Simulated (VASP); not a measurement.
# La3TlC (Pm-3m) in VASP: single point with r2SCAN

Aim: the single point of La3TlC with r2SCAN.

All numbers are computed with VASP 6.6.1; they aren't measurements. Logs are shortened: lines on timing, memory, paths and dates and some standing lists are left out, and cuts for length are marked.

## 1. The cell of the first run

Symmetry: Pm-3m, No. 221, cubic system. The conventional cell has a = 5.241 Å, b = 5.241 Å, c = 5.241 Å, α = 90.00°, β = 90.00°, γ = 90.00°. La (site symmetry 4/mmm) has 2 C at 2.62 Å within 3.5 Å. Within 4.9 Å of Tl (site symmetry m-3m) lie 12 La at 3.71 Å and 8 C at 4.54 Å. C (site symmetry m-3m) has 6 La at 2.62 Å within 3.5 Å.

## 2. Single point, r2SCAN

Contents of POSCAR:

```
La3TlC
1.0
    5.2407726400      0.0000000000      0.0000000000
    0.0000000000      5.2407726400      0.0000000000
    0.0000000000      0.0000000000      5.2407726400
La Tl C
3 1 1
Direct
    0.5000000000      0.0000000000      0.5000000000
    0.0000000000      0.5000000000      0.5000000000
    0.5000000000      0.5000000000      0.0000000000
    0.0000000000      0.0000000000      0.0000000000
    0.5000000000      0.5000000000      0.5000000000
```

Contents of INCAR.step1:

```
SYSTEM = La3TlC
PREC     = Accurate       ! precision mode
ENCUT    = 520            ! plane-wave cutoff, eV
ISMEAR   = 1              ! smearing method
SIGMA    = 0.15           ! smearing width, eV
LREAL    = .FALSE.        ! projectors in reciprocal space
LASPH    = .TRUE.         ! aspherical terms in the spheres
NELM     = 60             ! most SCF steps
NBANDS   = 33             ! bands
GGA      = PE             ! functional
ALGO     = Normal         ! electronic algorithm
EDIFF    = 1E-4           ! SCF threshold, eV
LWAVE    = .TRUE.         ! write WAVECAR
LCHARG   = .FALSE.        ! write CHGCAR
```

Contents of INCAR.step2:

```
SYSTEM = La3TlC
PREC     = Accurate       ! precision mode
ENCUT    = 520            ! plane-wave cutoff, eV
EDIFF    = 1E-7           ! SCF threshold, eV
ISMEAR   = 1              ! smearing method
SIGMA    = 0.15           ! smearing width, eV
LREAL    = .FALSE.        ! projectors in reciprocal space
LASPH    = .TRUE.         ! aspherical terms in the spheres
NELM     = 60             ! most SCF steps
ALGO     = Normal         ! electronic algorithm
ISIF     = 2              ! what is computed and relaxed
LWAVE    = .FALSE.        ! write WAVECAR
LCHARG   = .FALSE.        ! write CHGCAR
METAGGA  = R2SCAN         ! meta-GGA
LMIXTAU  = .TRUE.       
NBANDS   = 33             ! bands
ISTART   = 1
```

Contents of KPOINTS:

```
regular mesh
0
G
  5 5 5
  0 0 0
```

Potentials or basis: VASP PAW PBE potentials, release 64 (La, Tl_d, C).

Run with:

```sh
cat potpaw_PBE.64/La/POTCAR potpaw_PBE.64/Tl_d/POTCAR potpaw_PBE.64/C/POTCAR > POTCAR
cp INCAR.step1 INCAR
mpirun -np 1 vasp_std > vasp.out
cp INCAR.step2 INCAR
mpirun -np 1 vasp_std > vasp.out
```

OUTCAR:

```text
SYSTEM = La3TlC
   PREC = Accurate
   ENCUT = 520
   EDIFF = 1E-7
   ISMEAR = 1
   LREAL = .FALSE.
   LASPH = .TRUE.
   NELM = 60
   ISIF = 2
   METAGGA = R2SCAN
   ISTART = 1

 ion  position               nearest neighbor table
   1  0.500  0.000  0.500-   5 2.62   5 2.62   4 3.71   4 3.71   4 3.71   4 3.71
   2  0.000  0.500  0.500-   5 2.62   5 2.62   4 3.71   4 3.71   4 3.71   4 3.71
   3  0.500  0.500  0.000-   5 2.62   5 2.62   4 3.71   4 3.71   4 3.71   4 3.71
   4  0.000  0.000  0.000-   1 3.71   2 3.71   3 3.71   1 3.71   2 3.71   2 3.71   3 3.71   2 3.71
                             1 3.71   3 3.71   1 3.71   3 3.71
   5  0.500  0.500  0.500-   1 2.62   2 2.62   3 2.62   3 2.62   1 2.62   2 2.62

  LATTYP: Found a simple cubic cell.
 ALAT       =     5.2407726400

  Lattice vectors:

 A1 = (   5.2407726400,   0.0000000000,   0.0000000000)
 A2 = (   0.0000000000,   5.2407726400,   0.0000000000)
 A3 = (   0.0000000000,   0.0000000000,   5.2407726400)

Analysis of symmetry for initial positions (statically):
=====================================================================
 Subroutine PRICEL returns:
 Original cell was already a primitive cell.

 Routine SETGRP: Setting up the symmetry group for a
 simple cubic supercell.

 Subroutine GETGRP returns: Found 48 space group operations
 (whereof 48 operations were pure point group operations)
 out of a pool of 48 trial point group operations.

The static configuration has the point symmetry O_h .

Analysis of symmetry for dynamics (positions and initial velocities):
=====================================================================
 Subroutine PRICEL returns:
 Original cell was already a primitive cell.

 Routine SETGRP: Setting up the symmetry group for a
 simple cubic supercell.

 Subroutine GETGRP returns: Found 48 space group operations
 (whereof 48 operations were pure point group operations)
 out of a pool of 48 trial point group operations.

The dynamic configuration has the point symmetry O_h .

 Subroutine INISYM returns: Found 48 space group operations
 (whereof 48 operations are pure point group operations),
 and found     1 'primitive' translations

----------------------------------------------------------------------------------------

                                     Primitive cell

  volume of cell :     143.9415

  direct lattice vectors                    reciprocal lattice vectors
     5.240772640  0.000000000  0.000000000     0.190811559  0.000000000  0.000000000
     0.000000000  5.240772640  0.000000000     0.000000000  0.190811559  0.000000000
     0.000000000  0.000000000  5.240772640     0.000000000  0.000000000  0.190811559

  length of vectors
     5.240772640  5.240772640  5.240772640     0.190811559  0.190811559  0.190811559

  position of ions in fractional coordinates (direct lattice)
     0.500000000  0.000000000  0.500000000
     0.000000000  0.500000000  0.500000000
     0.500000000  0.500000000  0.000000000
     0.000000000  0.000000000  0.000000000
     0.500000000  0.500000000  0.500000000

  ion indices of the primitive-cell ions
   primitive index   ion index
                 1           1
                 2           2
                 3           3
                 4           4
                 5           5

----------------------------------------------------------------------------------------

 KPOINTS: regular mesh

Automatic generation of k-mesh.
 Grid dimensions read from file:
 generate k-points for:    5    5    5

 Generating k-lattice:

  Cartesian coordinates                     Fractional coordinates (reciprocal lattice)
     0.038162312  0.000000000  0.000000000     0.200000000  0.000000000  0.000000000
     0.000000000  0.038162312  0.000000000     0.000000000  0.200000000  0.000000000
     0.000000000  0.000000000  0.038162312     0.000000000  0.000000000  0.200000000

  Length of vectors
     0.038162312  0.038162312  0.038162312

  Shift w.r.t. Gamma in fractional coordinates (k-lattice)
     0.000000000  0.000000000  0.000000000

 Subroutine IBZKPT returns following result:
 ===========================================

 Found     10 irreducible k-points:

 Following reciprocal coordinates:
            Coordinates               Weight
  0.000000  0.000000  0.000000      1.000000
  0.200000  0.000000  0.000000      6.000000
  0.400000  0.000000  0.000000      6.000000
  0.200000  0.200000  0.000000     12.000000
  0.400000  0.200000  0.000000     24.000000
  0.400000  0.400000  0.000000     12.000000
  0.200000  0.200000  0.200000      8.000000
  0.400000  0.200000  0.200000     24.000000
  0.400000  0.400000  0.200000     24.000000
  0.400000  0.400000  0.400000      8.000000
   k-points           NKPTS =     10   k-points in BZ     NKDIM =     10   number of bands    NBANDS=     33
   number of dos      NEDOS =    301   number of ions     NIONS =      5
   total plane-waves  NPLWV =  64000
   dimension x,y,z NGX =    40 NGY =   40 NGZ =   40
   dimension x,y,z NGXF=    80 NGYF=   80 NGZF=   80
   ions per type =               3   1   1
   NGX,Y,Z   is equivalent  to a cutoff of  12.69, 12.69, 12.69 a.u.
   NGXF,Y,Z  is equivalent  to a cutoff of  25.38, 25.38, 25.38 a.u.
 SYSTEM =  La3TlC
   PREC   = accura    normal or accurate (medium, high low for compatibility)
   ISTART =      1    job   : 0-new  1-cont  2-samecut
   ICHARG =      0    charge: 1-file 2-atom 10-const
   ISPIN  =      1    spin polarized calculation?
   LNONCOLLINEAR =      F non collinear calculations
   LSORBIT =      F    spin-orbit coupling
   LASPH  =      T    aspherical Exc in radial PAW
   ENCUT  =  520.0 eV  38.22 Ry    6.18 a.u.   9.74  9.74  9.74*2*pi/ulx,y,z
   NELM   =     60;   NELMIN=  2; NELMDL=  0     # of ELM steps
   EDIFF  = 0.1E-06   stopping-criterion for ELM
   LREAL  =      F    real-space projection
   EDIFFG = 0.1E-05   stopping-criterion for IOM
   NSW    =      0    number of steps for IOM
   IBRION =     -1    ionic relax: 0-MD 1-quasi-New 2-CG
   NFREE  =      0    steps in history (QN), initial steepest desc. (CG)
   ISIF   =      2    stress and relaxation
   ISYM   =      2    0-nonsym 1-usesym 2-fastsym
   POTIM  = 0.5000    time-step for ionic-motion
   TEBEG  =    0.0;   TEEND  =   0.0 temperature during run
   PSTRESS=    0.0 pullay stress
   NELECT =      50.0000    total number of electrons
   NUPDOWN=      -1.0000    fix difference up-down
   EMIN   =  10.00;   EMAX   =-10.00  energy-range for DOS
   EFERMI =   0.00;   METHOD = LEGACY
   ISMEAR =     1;   SIGMA  =   0.15  broadening in eV -4-tet -1-fermi 0-gaus
   EFERMI_NEDOS =   21; number of points for ismear=-14 and -15
   IALGO  =     38    algorithm
   IMIX   =      4    mixing-type and parameters
     AMIX     =   0.40;   BMIX     =  1.00
     AMIX_MAG =   1.60;   BMIX_MAG =  1.00
  volume/ion in A,a.u.               =      28.79       194.27
  Fermi-wavevector in a.u.,A,eV,Ry     =   1.150808  2.174712 18.018997  1.324359
  Thomas-Fermi vector in A             =   2.287470
   LORBIT       =      0    0 simple, 1 ext, 2 COOP (PROOUT), +10 PAW based schemes
   METAGGA = R2SCAN    functional components
   LHFCALC =     F    Hartree Fock is set to
   AEXX    =    0.0000 exact exchange contribution
   IVDW    =     0    specifies the selected vdW correction
   LEPSILON=     F    determine dielectric tensor
   LRPA    =     F    only Hartree local field effects (RPA)
 non-spin polarized calculation
 Methfessel and Paxton  Order N= 1 SIGMA  =   0.15
  energy-cutoff  :      520.00
  volume of cell :      143.94
 maximum number of plane-waves:      3887
 NGX is ok and might be reduce to    40
   NGX = 19   NGY = 19   NGZ = 19

 number of electron      49.9999999 magnetization

 Free energy of the ion-electron system (eV)
  ---------------------------------------------------
  ext. energy  EPLUGINS =         0.00000000
  ---------------------------------------------------
  free energy    TOTEN  =      -154.51537683 eV

  energy without entropy =     -154.51162147  energy(sigma->0) =     -154.51412504

 E-fermi :   7.4681     XC(G=0): -10.4837

 val. band max:        7.4633272344   @ k =   0.0000   0.0000   0.0000
 cond. band min:       7.5029670637   @ k =   0.2000   0.0000   0.0000
 fundamental gap:      0.0396398293
 Fermi energy:         7.4681489947

 k-point     1 :       0.0000    0.0000    0.0000
  band No.  band energies     occupation
      1     -26.3033      2.00000
      2     -26.0593      2.00000
      3     -26.0593      2.00000
      4     -10.0785      2.00000
      5     -10.0785      2.00000
      6     -10.0785      2.00000
[... 25 lines left out ...]
     32      10.0673     -0.00000
     33      10.0674     -0.00000

 k-point     2 :       0.2000    0.0000    0.0000
  band No.  band energies     occupation
      1     -26.2831      2.00000
      2     -26.0798      2.00000
      3     -26.0589      2.00000
      4     -10.0258      2.00000
      5     -10.0258      2.00000
      6     -10.0173      2.00000
[... 25 lines left out ...]
     32      10.0453     -0.00000
     33      10.0486     -0.00000

 k-point     3 :       0.4000    0.0000    0.0000
  band No.  band energies     occupation
      1     -26.2360      2.00000
      2     -26.1273      2.00000
      3     -26.0584      2.00000
      4      -9.9143      2.00000
      5      -9.9143      2.00000
      6      -9.8256      2.00000
[... 25 lines left out ...]
     32       9.8659     -0.00000
     33       9.8746     -0.00000

 k-point     4 :       0.2000    0.2000    0.0000
  band No.  band energies     occupation
      1     -26.2643      2.00000
      2     -26.0872      2.00000
      3     -26.0700      2.00000
      4     -10.1193      2.00000
      5      -9.9709      2.00000
      6      -9.8459      2.00000
[... 169 lines left out ...]
     32       9.8130     -0.00000
     33       9.9863     -0.00000

 k-point     9 :       0.4000    0.4000    0.2000
  band No.  band energies     occupation
      1     -26.1727      2.00000
      2     -26.1314      2.00000
      3     -26.1142      2.00000
      4     -10.4861      2.00000
      5      -9.9584      2.00000
      6      -9.7963      2.00000
[... 25 lines left out ...]
     32       9.8293     -0.00000
     33       9.9557     -0.00000

 k-point    10 :       0.4000    0.4000    0.4000
  band No.  band energies     occupation
      1     -26.1543      2.00000
      2     -26.1308      2.00000
      3     -26.1308      2.00000
      4     -10.7268      2.00000
      5      -9.9569      2.00000
      6      -9.9418      2.00000
[... 25 lines left out ...]
     32       9.8764     -0.00000
     33       9.9199     -0.00000

------------------------ aborting loop because EDIFF is reached ----------------------------------------

  FORCE on cell =-STRESS in cart. coord.  units (eV):
  Direction    XX          YY          ZZ          XY          YZ          ZX
  --------------------------------------------------------------------------------------
  -------------------------------------------------------------------------------------
  Total       -0.0266367     -0.0266367     -0.0266367     -0.0000000     -0.0000000      0.0000000
  in kB       -0.2964866     -0.2964866     -0.2964866     -0.0000000     -0.0000000      0.0000000
  external PRESSURE =      -0.2964866 kB  Pullay stress =       0.0000000 kB

 VOLUME and BASIS-vectors are now :
 -----------------------------------------------------------------------------
  energy-cutoff  :      520.00
  volume of cell :      143.94
      direct lattice vectors                 reciprocal lattice vectors
     5.240772640  0.000000000  0.000000000     0.190811559  0.000000000  0.000000000
     0.000000000  5.240772640  0.000000000     0.000000000  0.190811559  0.000000000
     0.000000000  0.000000000  5.240772640     0.000000000  0.000000000  0.190811559

 POSITION                                       TOTAL-FORCE (eV/Angst)
 -----------------------------------------------------------------------------------
      2.62039      0.00000      2.62039         0.000000      0.000000      0.000000
      0.00000      2.62039      2.62039         0.000000      0.000000      0.000000
      2.62039      2.62039      0.00000         0.000000      0.000000      0.000000
      0.00000      0.00000      0.00000         0.000000      0.000000      0.000000
      2.62039      2.62039      2.62039         0.000000      0.000000      0.000000
 -----------------------------------------------------------------------------------
    total drift:                                0.000000      0.000000     -0.000000

  FREE ENERGIE OF THE ION-ELECTRON SYSTEM (eV)
  ---------------------------------------------------
  free  energy   TOTEN  =      -154.5153768302 eV

  energy  without entropy=     -154.5116214672  energy(sigma->0) =     -154.51412504
```

Run time: 6.8 min. Hardware: 1 thread of Intel Xeon 8259CL, shared host; peak memory 0.29 GiB.

What came out:

| Property | Result |
| --- | --- |
| Free energy | -154.5154 eV |
| Pressure | 0.0 GPa |
| Band gap on the k mesh | zero (bands 25 and 26 overlap by 0.05 eV) |

Levels at points of the mesh, in eV from the Fermi level:
| k point | band 22 | band 23 | band 24 | band 25 | band 26 | band 27 | band 28 | band 29 |
| --- | --- | --- | --- | --- | --- | --- | --- | --- |
| (0.00, 0.00, 0.00) | -0.28 | -0.28 | -0.28 | 0.00 | 0.00 | 0.00 | 1.07 | 1.07 |

Caveat: the PAW data sets were made with another functional, which shifts forces and pressure a little; spin-orbit coupling is left out, which moves the levels of the heavy elements.
